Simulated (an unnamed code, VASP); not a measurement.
# Cross-check of SnO2 (Cassiterite) between VASP and the unnamed code, part 2 of 2

One calculation is typed for both programs; each brings its own data sets. How far apart do they land? The cell is taken from a series of runs on this material, whose earlier steps may have relaxed, scaled, displaced or heated it; both programs get it as it stands.

VASP 6.6.1 and the unnamed code.

So far: Starting point; the unnamed code: single point, HSE06.

## Step 3: VASP: single point, HSE06

Level of this step: HSE06; plane waves and PAW (Sn_d, O) (VASP).

The same cell, functional and mesh now go to VASP, with its own data sets.

Lines of VASP's logs that name or quote its potential files are left out.

The run reads the wave functions of an earlier VASP run, which isn't shown here.

The input, INCAR:

```
SYSTEM = SnO2
PREC = Accurate
ENCUT = 520
EDIFF = 1E-06
NELM = 100
ISMEAR = 0
SIGMA = 0.01
LREAL = .FALSE.
ALGO = Normal
LHFCALC = .TRUE.
AEXX = 0.25
GGA = PE
HFSCREEN = 0.208
LASPH = .TRUE.
NBANDS = 32
PRECFOCK = Fast
LORBIT = 11
LWAVE = .FALSE.
LCHARG = .FALSE.
KPAR = 8
ISIF = 2
```

The input, POSCAR:

```
SnO2
1.0
    4.8090700000      0.0000000000      0.0000000000
    0.0000000000      4.8090700000      0.0000000000
    0.0000000000      0.0000000000      3.2342975000
Sn O
2 4
Direct
    0.0000000000      0.0000000000      0.0000000000
    0.5000000000      0.5000000000      0.5000000000
    0.3064058977      0.3064058977      0.0000000000
    0.1935941023      0.8064058977      0.5000000000
    0.6935941023      0.6935941023      0.0000000000
    0.8064058977      0.1935941023      0.5000000000
```

The input, KPOINTS:

```
Automatic mesh
0
Gamma
4 4 4
0 0 0
```

Potentials, in the order of the species: Sn_d and O (PBE family, release 64).

Run with:

```bash
$ mpirun -np 8 vasp_std
```

Numbers of over 12 decimals in the logs are rounded to 6 here.

The program printed:

```text
[banner, memory and clock lines left out]
running    8 mpi-ranks, on    1 nodes
 distrk:  each k-point on    1 cores,    8 groups
 distr:  one band on    1 cores,    1 groups

 POSCAR found type information on POSCAR SnO
 POSCAR found :  2 types and       6 ions
|                                                                             |
|           W    W    AA    RRRRR   N    N  II  N    N   GGGG   !!!           |
|           W    W   A  A   R    R  NN   N  II  NN   N  G    G  !!!           |
|           W    W  A    A  R    R  N N  N  II  N N  N  G       !!!           |
|           W WW W  AAAAAA  RRRRR   N  N N  II  N  N N  G  GGG   !            |
|           WW  WW  A    A  R   R   N   NN  II  N   NN  G    G                |
|           W    W  A    A  R    R  N    N  II  N    N   GGGG   !!!           |
|                                                                             |
|     For optimal performance we recommend to set                             |
|       NCORE = 2 up to number-of-cores-per-socket                            |
|     NCORE specifies how many cores store one orbital (NPAR=cpu/NCORE).      |
|     This setting can greatly improve the performance of VASP for DFT.       |
|     The default, NCORE=1 might be grossly inefficient on modern             |
|     multi-core architectures or massively parallel machines. Do your        |
|     Unfortunately you need to use the default for GW and RPA                |
|     calculations (for HF NCORE is supported but not extensively tested      |
|     yet).                                                                   |
|                                                                             |

 LDA part: xc-table for (Slater+PW92), standard interpolation
 found WAVECAR, reading the header
 POSCAR, INCAR and KPOINTS ok, starting setup
 FFT: planning ... GRIDC
 FFT: planning ... GRID_SOFT
 FFT: planning ... GRID
 reading WAVECAR
 the WAVECAR file was read successfully
 initial charge from wavefunction
 entering main loop
       N       E                     dE             d eps       ncg     rms          rms(c)
DAV:   1    -0.472971902575E+02   -0.47297E+02   -0.11472E+00  1304   0.957E+00    0.135E+00
DAV:   2    -0.473195403726E+02   -0.22350E-01   -0.10006E-01  1432   0.242E+00    0.115E+00
DAV:   3    -0.473152836416E+02    0.42567E-02   -0.89585E-03  1904   0.108E+00    0.776E-01
DAV:   4    -0.473145481508E+02    0.73549E-03   -0.19875E-03  1712   0.351E-01    0.467E-01
DAV:   5    -0.473142036683E+02    0.34448E-03   -0.22649E-04  1400   0.146E-01    0.272E-01
DAV:   6    -0.473140950095E+02    0.10866E-03   -0.89929E-05  1384   0.826E-02    0.160E-01
DAV:   7    -0.473140636196E+02    0.31390E-04   -0.19415E-05  1816   0.461E-02    0.960E-02
DAV:   8    -0.473140544741E+02    0.91455E-05   -0.63306E-06  1448   0.295E-02    0.581E-02
DAV:   9    -0.473140523683E+02    0.21058E-05   -0.24901E-06  1152   0.177E-02    0.349E-02
DAV:  10    -0.473140521090E+02    0.25928E-06   -0.15718E-06   896   0.118E-02
   1 F= -.47314052E+02 E0= -.47314052E+02  d E =-.947103E-70
```

From OUTCAR (step 3):

```text
ion  position               nearest neighbor table
   1  0.000  0.000  0.000-   3 2.08   5 2.08   4 2.09   6 2.09   4 2.09   6 2.09
   2  0.500  0.500  0.500-   4 2.08   6 2.08   5 2.09   3 2.09   3 2.09   5 2.09
   3  0.306  0.306  0.000-   1 2.08   2 2.09   2 2.09
   4  0.194  0.806  0.500-   2 2.08   1 2.09   1 2.09
   5  0.694  0.694  0.000-   1 2.08   2 2.09   2 2.09
   6  0.806  0.194  0.500-   2 2.08   1 2.09   1 2.09

  LATTYP: Found a simple tetragonal cell.
 ALAT       =     4.8090700000
 C/A-ratio  =     0.6725411566

 Subroutine GETGRP returns: Found 16 space group operations
 (whereof  8 operations were pure point group operations)

The static configuration has the point symmetry D_2h.
 The point group associated with its full space group is D_4h.

 Found     18 irreducible k-points:

   k-points           NKPTS =     18   k-points in BZ     NKDIM =     64   number of bands    NBANDS=     32

   dimension x,y,z NGX =    36 NGY =   36 NGZ =   24
   dimension x,y,z NGXF=    72 NGYF=   72 NGZF=   48

   ENCUT  =  520.0 eV  38.22 Ry    6.18 a.u.   8.94  8.94  6.01*2*pi/ulx,y,z

   NELECT =      52.0000    total number of electrons

 k-points in reciprocal lattice and weights: Automatic mesh
   0.00000000  0.00000000  0.00000000       0.016
   0.25000000  0.00000000  0.00000000       0.062
   0.50000000  0.00000000  0.00000000       0.031
   0.25000000  0.25000000  0.00000000       0.062
   0.50000000  0.25000000  0.00000000       0.062
   0.50000000  0.50000000  0.00000000       0.016
   0.00000000  0.00000000  0.25000000       0.031
   0.25000000  0.00000000  0.25000000       0.125
   0.50000000  0.00000000  0.25000000       0.062
[...]
0.50000000  0.25000000  0.50000000       0.062
   0.50000000  0.50000000  0.50000000       0.016

  exchange ACFDT corr.  =         0.00000000  see jH, gK, PRB 81, 115126

 average (electrostatic) potential at core
       1 -94.0511       2 -94.0511       3 -62.1507       4 -62.1507       5 -62.1507
       6 -62.1507

 E-fermi :   4.4185

 k-point     1 :       0.0000    0.0000    0.0000
  band No.  band energies     occupation
    ...
     22       3.2516      2.00000
     23       3.2516      2.00000
     24       3.6232      2.00000
     25       3.6232      2.00000
     26       4.2953      2.00000
     27       6.7535      0.00000
     28      12.0690      0.00000
     29      12.2485      0.00000
     30      12.2485      0.00000
     31      16.4270      0.00000
    ...

 k-point     2 :       0.2500    0.0000    0.0000
  band No.  band energies     occupation
    ...
     22       2.7837      2.00000
     23       3.2737      2.00000
     24       3.3096      2.00000
     25       3.6539      2.00000
     26       4.0241      2.00000
     27       8.0608      0.00000
     28      11.5271      0.00000
     29      12.5288      0.00000
     30      12.7289      0.00000
     31      16.9296      0.00000
    ...

 k-point     3 :       0.5000    0.0000    0.0000
  band No.  band energies     occupation
    ...
     22       2.4023      2.00000
     23       3.3155      2.00000
     24       3.3155      2.00000
     25       3.7291      2.00000
     26       3.7291      2.00000
     27      10.1168      0.00000
     28      10.1168      0.00000
     29      13.0363      0.00000
     30      13.0363      0.00000
     31      17.0543      0.00000
    ...

  Total       -2.8446844     -2.8446844     -3.9707156      0.0000000      0.0000000      0.0000000
  in kB      -60.9315894    -60.9315894    -85.0505647      0.0000000      0.0000000      0.0000000
  external PRESSURE =     -68.9712478 kB  Pullay stress =       0.0000000 kB

  energy-cutoff  :      520.00
  volume of cell :       74.80
      direct lattice vectors                 reciprocal lattice vectors
     4.809070000  0.000000000  0.000000000     0.207940413  0.000000000  0.000000000
     0.000000000  4.809070000  0.000000000     0.000000000  0.207940413  0.000000000
     0.000000000  0.000000000  3.234297500     0.000000000  0.000000000  0.309186152

 POSITION                                       TOTAL-FORCE (eV/Angst)
 -----------------------------------------------------------------------------------
      0.00000      0.00000      0.00000         0.000000      0.000000      0.000000
      2.40454      2.40454      1.61715         0.000000      0.000000      0.000000
      1.47353      1.47353      0.00000         0.053031      0.053031     -0.000000
      0.93101      3.87806      1.61715        -0.053031      0.053031     -0.000000
      3.33554      3.33554      0.00000        -0.053031     -0.053031      0.000000
      3.87806      0.93101      1.61715         0.053031     -0.053031      0.000000
 -----------------------------------------------------------------------------------
    total drift:                               -0.000042      0.000004     -0.000006

  FREE ENERGIE OF THE ION-ELECTRON SYSTEM (eV)
  ---------------------------------------------------
  free  energy   TOTEN  =       -47.3140521090 eV

  energy  without entropy=      -47.3140521090  energy(sigma->0) =      -47.31405211

 total charge
# of ion       s       p       d       tot
------------------------------------------
    1        0.847   1.043  10.353  12.242
    2        0.847   1.043  10.353  12.242
    3        1.561   3.521   0.000   5.082
    4        1.561   3.521   0.000   5.082
    5        1.561   3.521   0.000   5.082
    6        1.561   3.521   0.000   5.082
--------------------------------------------------
tot          7.938  16.168  20.705  44.811

[... 3 further parts left out ...]
```

The run ends at a pressure of -6.90 GPa, with forces up to 0.075 eV/Å.

## Step 4: Differences

Known differences besides the potentials themselves: exact exchange at q = 0 is treated differently, which shows on coarse meshes; VASP keeps PBE cores, the unnamed code makes them for the functional; fixed occupations in the unnamed code, narrow Gaussian smearing in VASP; the cutoff is 420 eV in the unnamed code and 520 eV in VASP; VASP takes a coarser grid for exact exchange (PRECFOCK = Fast). Total energies have different zeros and are not compared.

The two programs side by side:

| quantity | unnamed code | VASP | difference |
| --- | --- | --- | --- |
| gap on the k mesh (eV) | 2.469 | 2.458 | +0.011 |

A gap on the mesh is an upper bound, since the band edges may lie between its points.

## Step 5: What came out

```json
{
 "difference in gap on the k mesh (single point, HSE06)": "0.011 eV"
}
```

**Reading.** The difference in gap on the k mesh is 0.011 eV (single point, HSE06), within the 0.08 eV picked in this series as the mark of a large difference. Such differences can come from data sets, numerical settings and the points named under the comparisons, not from the functional's error against experiment.

[Lines on the potential files, build, host, timing and source positions are cut from VASP's logs without a mark.]

[Logs are printed without paths, hosts, clocks, repeated set-up lines and the standing remarks that a program may print on its own settings, such as how far it seeks lower states.]

[Hosts, paths, dates, database ids (printed as entryN), source tags and the programs' standing remarks are cut or masked in the printed files.]

[VASP runs that did not converge can be left out without a line of their own.]
